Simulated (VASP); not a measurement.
# PtSe2 (Sudovikovite): phonons from a supercell, part 3 of 3

Aim: the phonon dispersion and thermal properties of PtSe2 (Sudovikovite). The start is a cell from a database of measured crystal structures.

VASP 6.6.1; PBEsol; plane waves and PAW (Pt, Se).

Still holding for the runs below: The k-mesh is coarse for a metal.

So far. Step 2 (Relax the host): The run ended after 13 ionic steps, 0.025 eV below its first step, once forces and stress met EDIFFG = -0.02. Step 3 (Tight relaxation): The run ended after 6 ionic steps, 0.000 eV below its first step, once forces and stress met EDIFFG = -0.002.

The database entry behind the starting cell has ideal inner coordinates that were not refined, so it need not match the best structure at ambient conditions.

## 4. Force constants in the supercell (continued)

From OUTCAR (step 4):

```text
  LATTYP: Found a hexagonal cell.
 ALAT       =    11.2834080093
 C/A-ratio  =     0.8579704221

The static configuration has the point symmetry D_3d.

 Found      7 irreducible k-points:

   k-points           NKPTS =      7   k-points in BZ     NKDIM =      7   number of bands    NBANDS=    236

   dimension x,y,z NGX =    70 NGY =   70 NGZ =   60
   dimension x,y,z NGXF=   140 NGYF=  140 NGZF=  120

   ENCUT  =  350.0 eV  25.72 Ry    5.07 a.u.  17.21 17.21 14.77*2*pi/ulx,y,z

   NELECT =     396.0000    total number of electrons

 E-fermi :   6.6133

 k-point     1 :       0.0000    0.0000    0.0000
  band No.  band energies     occupation
    ...
    197       5.6038      2.00000
    198       6.5819      1.26244
    199       6.5819      1.26244
    200       6.5823      1.25937
    201       6.5833      1.25111
    202       7.3644     -0.00000
    203       7.3644     -0.00000
    204       7.3698     -0.00000
    205       7.3703     -0.00000
    206       7.3703     -0.00000
    ...

 k-point     2 :       0.3333   -0.0000    0.0000
  band No.  band energies     occupation
    ...
    194       5.6716      2.00000
    195       5.8241      2.00000
    196       5.8247      2.00000
    197       6.0843      2.00118
    198       6.5756      1.31282
    199       6.7409      0.12753
    200       6.7415      0.12501
    201       6.8002     -0.03387
    202       6.8014     -0.03562
    203       7.2062     -0.00023
    ...

  energy-cutoff  :      350.00
  volume of cell :     1067.39
      direct lattice vectors                 reciprocal lattice vectors
    11.283408009  0.000000000  0.000000000     0.088625706  0.051168075  0.000000000
    -5.641704005  9.771717977  0.000000000     0.000000000  0.102336150  0.000000000
     0.000000000  0.000000000  9.680830332     0.000000000  0.000000000  0.103296925

 POSITION                                       TOTAL-FORCE (eV/Angst)
 -----------------------------------------------------------------------------------
      0.00000      0.00000      0.00000        -0.000789     -0.000455     -0.000529
      0.00000      0.00000      4.84042         0.017752      0.010249     -0.037273
     -1.88057      3.25724      0.00000        -0.001703      0.000983     -0.000540
     -1.88057      3.25724      4.84042         0.000918     -0.000530      0.000096
     -3.76114      6.51448      0.00000        -0.000000     -0.001967     -0.000540
     -3.76114      6.51448      4.84042         0.000000      0.001060      0.000096
      3.76114      0.00000      0.00000         0.000789     -0.000455     -0.000529
      3.76114      0.00000      4.84042        -0.017752      0.010249     -0.037273
      1.88057      3.25724      0.00000         0.000000      0.000911     -0.000529
      1.88057      3.25724      4.84042        -0.000000     -0.020498     -0.037273
     -0.00000      6.51448      0.00000        -0.002050     -0.001184      0.000645
     -0.00000      6.51448      4.84042         0.000203      0.000117     -0.000150
      7.52227      0.00000      0.00000         0.000000      0.002367      0.000645
      7.52227      0.00000      4.84042        -0.000000     -0.000235     -0.000150
      5.64170      3.25724      0.00000         0.001703      0.000983     -0.000540
      5.64170      3.25724      4.84042        -0.000918     -0.000530      0.000096
      3.76114      6.51448      0.00000         0.002050     -0.001184      0.000645
      3.76114      6.51448      4.84042        -0.000203      0.000117     -0.000150
      1.88057      1.08575      3.55817        -0.000000      0.000000      0.128965
      1.88057      1.08575      8.41358        -0.000000      0.000000     -0.003943
      0.00000      4.34299      3.57317         0.002128     -0.001317      0.000883
      0.00000      4.34299      8.41358         0.000294      0.000326     -0.001214
     -1.88057      7.60023      3.57317        -0.000077      0.002502      0.000883
     -1.88057      7.60023      8.41358         0.000430      0.000091     -0.001214
      5.64170      1.08575      3.57317        -0.002205     -0.001185      0.000883
      5.64170      1.08575      8.41358         0.000136     -0.000418     -0.001214
      3.76114      4.34299      3.57317        -0.002128     -0.001317      0.000883
      3.76114      4.34299      8.41358        -0.000294      0.000326     -0.001214
      1.88057      7.60023      3.57317        -0.000000      0.000000     -0.003075
      1.88057      7.60023      8.41358        -0.000000      0.000000     -0.006123
      9.40284      1.08575      3.57317         0.002205     -0.001185      0.000883
      9.40284      1.08575      8.41358        -0.000136     -0.000418     -0.001214
      7.52227      4.34299      3.57317        -0.000000      0.000000     -0.005067
      7.52227      4.34299      8.41358        -0.000000      0.000000     -0.008136
      5.64170      7.60023      3.57317         0.000077      0.002502      0.000883
      5.64170      7.60023      8.41358        -0.000430      0.000091     -0.001214
      0.00000      2.17149      1.26725        -0.001265      0.000730      0.000760
      0.00000      2.17149      6.10766         0.009765     -0.005638     -0.009666
[...]
-----------------------------------------------------------------------------------
[...]
-0.000000  6.514479  0.000000     0.141317    0.043823    0.000000
     -0.000000  6.514479  4.840415    -0.141317   -0.043823    0.000000
      7.522272  0.000000  0.000000     0.141317    0.043823    0.000000
      7.522272  0.000000  4.840415    -0.141317   -0.043823    0.000000
      5.641704  3.257239  0.000000     0.141317    0.043823    0.000000
      5.641704  3.257239  4.840415    -0.141317   -0.043823   -0.000000
      3.761136  6.514479  0.000000     0.141317    0.043823    0.000000
      3.761136  6.514479  4.840415    -0.141317   -0.043823    0.000000
      1.880568  1.085746  3.573166     0.123918    0.038428    0.000000
      1.880568  1.085746  8.413581    -0.123918   -0.038428   -0.000000
      0.000000  4.342986  3.573166     0.123918    0.038428    0.000000
      0.000000  4.342986  8.413581    -0.123918   -0.038428    0.000000
     -1.880568  7.600225  3.573166     0.123918    0.038428   -0.000000
     -1.880568  7.600225  8.413581    -0.123918   -0.038428    0.000000
      5.641704  1.085746  3.573166     0.123918    0.038428   -0.000000
      5.641704  1.085746  8.413581    -0.123918   -0.038428    0.000000
      3.761136  4.342986  3.573166     0.123918    0.038428   -0.000000
      3.761136  4.342986  8.413581    -0.123918   -0.038428    0.000000
      1.880568  7.600225  3.573166     0.123918    0.038428    0.000000
      1.880568  7.600225  8.413581    -0.123918   -0.038428    0.000000
      9.402840  1.085746  3.573166     0.123918    0.038428   -0.000000
      9.402840  1.085746  8.413581    -0.123918   -0.038428    0.000000
      7.522272  4.342986  3.573166     0.123918    0.038428    0.000000
      7.522272  4.342986  8.413581    -0.123918   -0.038428    0.000000
      5.641704  7.600225  3.573166     0.123918    0.038428    0.000000
      5.641704  7.600225  8.413581    -0.123918   -0.038428    0.000000
      0.000000  2.171493  1.267249    -0.123918   -0.038428    0.000000
      0.000000  2.171493  6.107664     0.123918    0.038428    0.000000
[...]
3.761136  8.685972  1.267249    -0.123918   -0.038428    0.000000
      3.761136  8.685972  6.107664     0.123918    0.038428   -0.000000

   2 f  =    6.911550 THz    43.426551 2PiTHz  230.544498 cm-1    28.583862 meV
             X         Y         Z           dx          dy          dz
      0.000000  0.000000  0.000000    -0.043823    0.141317   -0.000000
      0.000000  0.000000  4.840415     0.043823   -0.141317    0.000000
     -1.880568  3.257239  0.000000    -0.043823    0.141317    0.000000
     -1.880568  3.257239  4.840415     0.043823   -0.141317    0.000000
     -3.761136  6.514479  0.000000    -0.043823    0.141317   -0.000000
     -3.761136  6.514479  4.840415     0.043823   -0.141317    0.000000
      3.761136  0.000000  0.000000    -0.043823    0.141317   -0.000000
      3.761136  0.000000  4.840415     0.043823   -0.141317    0.000000
      1.880568  3.257239  0.000000    -0.043823    0.141317   -0.000000
      1.880568  3.257239  4.840415     0.043823   -0.141317   -0.000000
     -0.000000  6.514479  0.000000    -0.043823    0.141317   -0.000000
     -0.000000  6.514479  4.840415     0.043823   -0.141317    0.000000
      7.522272  0.000000  0.000000    -0.043823    0.141317    0.000000
      7.522272  0.000000  4.840415     0.043823   -0.141317    0.000000
      5.641704  3.257239  0.000000    -0.043823    0.141317   -0.000000
      5.641704  3.257239  4.840415     0.043823   -0.141317    0.000000
      3.761136  6.514479  0.000000    -0.043823    0.141317    0.000000
      3.761136  6.514479  4.840415     0.043823   -0.141317    0.000000
      1.880568  1.085746  3.573166    -0.038428    0.123918   -0.000000
      1.880568  1.085746  8.413581     0.038428   -0.123918    0.000000
      0.000000  4.342986  3.573166    -0.038428    0.123918    0.000000
      0.000000  4.342986  8.413581     0.038428   -0.123918    0.000000
     -1.880568  7.600225  3.573166    -0.038428    0.123918    0.000000
     -1.880568  7.600225  8.413581     0.038428   -0.123918    0.000000
      5.641704  1.085746  3.573166    -0.038428    0.123918   -0.000000
      5.641704  1.085746  8.413581     0.038428   -0.123918    0.000000
      3.761136  4.342986  3.573166    -0.038428    0.123918   -0.000000
      3.761136  4.342986  8.413581     0.038428   -0.123918   -0.000000
      1.880568  7.600225  3.573166    -0.038428    0.123918   -0.000000
      1.880568  7.600225  8.413581     0.038428   -0.123918   -0.000000
      9.402840  1.085746  3.573166    -0.038428    0.123918   -0.000000
      9.402840  1.085746  8.413581     0.038428   -0.123918   -0.000000
      7.522272  4.342986  3.573166    -0.038428    0.123918   -0.000000
      7.522272  4.342986  8.413581     0.038428   -0.123918   -0.000000
      5.641704  7.600225  3.573166    -0.038428    0.123918   -0.000000
      5.641704  7.600225  8.413581     0.038428   -0.123918   -0.000000
      0.000000  2.171493  1.267249     0.038428   -0.123918    0.000000
      0.000000  2.171493  6.107664    -0.038428    0.123918   -0.000000
[...]
3.761136  8.685972  1.267249     0.038428   -0.123918    0.000000
      3.761136  8.685972  6.107664    -0.038428    0.123918   -0.000000

   3 f  =    6.701684 THz    42.107923 2PiTHz  223.544120 cm-1    27.715926 meV
             X         Y         Z           dx          dy          dz
    [... 9114 further lines ...]
      5.641704  5.428732  6.107664    -0.000000   -0.000000   -0.111511
      3.761136  8.685972  1.267249    -0.000000   -0.000000   -0.111511
      3.761136  8.685972  6.107664    -0.000000   -0.000000   -0.111511

 ELASTIC MODULI CONTR FROM IONIC RELAXATION (kBar)
 Direction    XX          YY          ZZ          XY          YZ          ZX
 --------------------------------------------------------------------------------
 XX           0.0000      0.0000      0.0000      0.0000      0.0000      0.0000
 YY           0.0000      0.0000      0.0000      0.0000      0.0000      0.0000
 ZZ           0.0000      0.0000      0.0000      0.0000      0.0000      0.0000
 XY           0.0000      0.0000      0.0000      0.0000      0.0000      0.0000
 YZ           0.0000      0.0000      0.0000      0.0000      0.0000      0.0000
 ZX           0.0000      0.0000      0.0000      0.0000      0.0000      0.0000
 --------------------------------------------------------------------------------

[... 1 part as in an earlier step ...]

[... 7 further parts left out ...]
```

The last energy, forces, stress and levels in OUTCAR belong to the last displaced cell, not to the cell of POSCAR.

Numbers from this step:

* electrons: 396
* lowest frequency: -2.33e-6 cm⁻¹
* highest frequency: 230.5 cm⁻¹
* dynamically stable: yes
* zero point energy: 30.07 meV/atom
* heat capacity 300: 23.60 J/K/mol of atoms
* entropy 300: 34.10 J/K/mol of atoms

No long-range dipole term. Phonon branches along the path, in cm⁻¹:

| point | branch 1 | branch 2 | branch 3 | branch 4 | branch 5 | branch 6 | branch 7 | branch 8 | branch 9 |
| --- | --- | --- | --- | --- | --- | --- | --- | --- | --- |
| Γ | 0 | 0 | 0 | 163 | 163 | 205 | 214 | 214 | 218 |
| 0.47 of the way | 51 | 64 | 100 | 175 | 183 | 203 | 211 | 217 | 219 |
| M | 100 | 104 | 148 | 152 | 160 | 203 | 205 | 215 | 226 |
| 0.53 of the way | 95 | 112 | 143 | 147 | 162 | 198 | 202 | 209 | 218 |
| K | 95 | 127 | 127 | 152 | 152 | 201 | 201 | 204 | 209 |
| 0.47 of the way | 60 | 84 | 119 | 178 | 180 | 201 | 207 | 216 | 218 |
| Γ | 0 | 0 | 0 | 163 | 163 | 205 | 214 | 214 | 218 |
| 0.47 of the way | 29 | 29 | 34 | 166 | 166 | 201 | 221 | 222 | 222 |
| A | 43 | 43 | 52 | 172 | 172 | 198 | 224 | 231 | 231 |
| 0.47 of the way | 48 | 61 | 84 | 169 | 186 | 199 | 208 | 216 | 221 |
| L | 92 | 97 | 151 | 153 | 156 | 204 | 204 | 213 | 218 |
| 0.47 of the way | 95 | 114 | 153 | 157 | 164 | 205 | 205 | 213 | 215 |
| H | 102 | 142 | 142 | 169 | 169 | 206 | 209 | 211 | 211 |
| 0.47 of the way | 60 | 82 | 102 | 174 | 182 | 201 | 204 | 212 | 217 |
| A | 43 | 43 | 52 | 172 | 172 | 198 | 224 | 231 | 231 |
| jump to L | 92 | 97 | 151 | 153 | 156 | 204 | 204 | 213 | 218 |
| 0.53 of the way | 96 | 101 | 148 | 155 | 157 | 203 | 205 | 216 | 220 |
| M | 100 | 104 | 148 | 152 | 160 | 203 | 205 | 215 | 226 |
| jump to K | 95 | 127 | 127 | 152 | 152 | 201 | 201 | 204 | 209 |
| 0.47 of the way | 98 | 134 | 134 | 159 | 159 | 205 | 205 | 205 | 208 |
| H | 102 | 142 | 142 | 169 | 169 | 206 | 209 | 211 | 211 |

The phonon branches as a text plot (rows in cm⁻¹):

```
    226 |    *****              ******             ****   **
    216 |***********  **********    ********** ******  *****
    207 |***********************     ***************   **********
    197 |         *******       ********          *****     *
    187 |   *                        **            *
    178 |  ***          ***        **  *       **** **
    168 |***  *       **   ** ********* *   *****  ****        **
    158 |*     ***** **      *         ******          ***** **
    149 |       ******                   ** **         ******
    139 |      *   *  *                       **              ***
    130 |     *     ** **               *    * **           **
    120 |    *     ***                      *
    110 |        **   *  *             *   *    **
    101 |   *  ***     *                 ** ****  *    ***** ****
     91 |     **  ****  *             * ****     *     **   *
     82 |    **       *   *            **       * **
     72 |  *           * *           *           *
     62 |   **          *           * **          ***
     53 |   *            ***     ******             ***
     43 | **              *     ******             ****
     34 | **               **  **
     24 | *                **  *
     14 |*                  * *
      5 |*                   *
         Γ      M   K        Γ    A      L    H      A|L  M|K   H
```

The phonon density of states by frequency; read off at these points:

| frequency (cm⁻¹) | phonon density of states (states/cm⁻¹/cell) |
| --- | --- |
| -10.0 | 0 |
| 0.0 | 7.0e-5 |
| 10.0 | 4.6e-4 |
| 20.0 | 0.00177 |
| 30.0 | 0.00516 |
| 40.0 | 0.0164 |
| 50.0 | 0.0217 |
| 60.0 | 0.0233 |
| 70.0 | 0.0249 |
| 80.0 | 0.0301 |
| 90.0 | 0.0446 |
| 94.7 | 0.0494 |
| 100.0 | 0.0347 |
| 110.0 | 0.0225 |
| 120.0 | 0.0189 |
| 130.0 | 0.0196 |
| 140.0 | 0.0263 |
| 150.0 | 0.0224 |
| 160.0 | 0.0511 |
| 170.0 | 0.0877 |
| 180.0 | 0.0436 |
| 190.0 | 0.00335 |
| 200.0 | 0.114 |
| 210.0 | 0.171 |
| 213.5 | 0.181 |
| 220.0 | 0.103 |
| 230.0 | 0.00578 |
| 240.0 | 0 |

Heat capacity at constant volume against temperature:

| temperature (K) | heat capacity at constant volume (J/K/mol of atoms) |
| --- | --- |
| 0 | 0 |
| 25 | 1.84 |
| 50 | 6.84 |
| 75 | 12.2 |
| 100 | 16.0 |
| 125 | 18.5 |
| 150 | 20.2 |
| 200 | 22.1 |
| 225 | 22.6 |
| 250 | 23.1 |
| 275 | 23.4 |
| 300 | 23.6 |
| 325 | 23.8 |
| 350 | 23.9 |
| 375 | 24.1 |
| 400 | 24.2 |
| 425 | 24.3 |
| 450 | 24.3 |
| 475 | 24.4 |
| 525 | 24.5 |
| 550 | 24.5 |
| 575 | 24.6 |
| 600 | 24.6 |
| 625 | 24.6 |
| 650 | 24.6 |
| 675 | 24.7 |
| 700 | 24.7 |
| 725 | 24.7 |
| 750 | 24.7 |
| 775 | 24.7 |
| 800 | 24.7 |
| 850 | 24.8 |
| 875 | 24.8 |
| 900 | 24.8 |
| 925 | 24.8 |
| 950 | 24.8 |
| 975 | 24.8 |
| 1000 | 24.8 |

Vibrational entropy against temperature:

temperature (K), vibrational entropy (J/K/mol of atoms) and a bar:
```
        0        0.0 
       25        0.7 
       50        3.4 ##
       75        7.2 ###
      100       11.3 #####
      125       15.2 #######
      150       18.7 #########
      200       24.8 ############
      225       27.4 #############
      250       29.8 ##############
      275       32.1 ###############
      300       34.1 ################
      325       36.0 #################
      350       37.8 ##################
      375       39.4 ###################
      400       41.0 ###################
      425       42.5 ####################
      450       43.8 #####################
      475       45.2 #####################
      525       47.6 ######################
      550       48.7 #######################
      575       49.8 ########################
      600       50.9 ########################
      625       51.9 #########################
      650       52.9 #########################
      675       53.8 #########################
      700       54.7 ##########################
      725       55.5 ##########################
      750       56.4 ###########################
      775       57.2 ###########################
      800       58.0 ###########################
      850       59.5 ############################
      875       60.2 ############################
      900       60.9 #############################
      925       61.6 #############################
      950       62.2 #############################
      975       62.9 ##############################
     1000       63.5 ##############################
```

## 5. What came out

| Quantity | Value |
| --- | --- |
| highest frequency | 231 cm⁻¹ |
| lowest frequency | -2.3e-6 cm⁻¹ |
| zero point energy | 30.1 meV/atom |
| heat capacity 300 | 23.6 J/K/mol of atoms |
| entropy 300 | 34.1 J/K/mol of atoms |

**Reading.** The spectrum reaches 231 cm⁻¹, and its lowest point lies at 0 cm⁻¹. No mode is imaginary, so the structure is a local minimum as far as this supercell can tell. Frequencies between the wave vectors that fit the supercell are interpolated.

What the underlying runs cost (VASP, PBEsol, PtSe2, cutoff 350 eV), all on 4 MPI ranks of AMD EPYC 7R43 (Zen 3), shared host:

| run | atoms | k-mesh | wall time |
| --- | --- | --- | --- |
| cell relaxation | 3 | 6×6×4 | 30 s |
| cell relaxation | 3 | 10×10×7 | 40 s |
| finite displacements | 54 | 3×3×3 | 67 min |

[Lines on the potential files, build, host, timing and source positions are cut from VASP's logs without a mark.]

[Logs are printed without paths, hosts, clocks, repeated set-up lines and the standing remarks that a program may print on its own settings, such as how far it seeks lower states.]

[Hosts, paths, dates, database ids (printed as entryN), source tags and the programs' standing remarks are cut or masked in the printed files.]

[Runs that stopped without an error message from VASP are left out.]
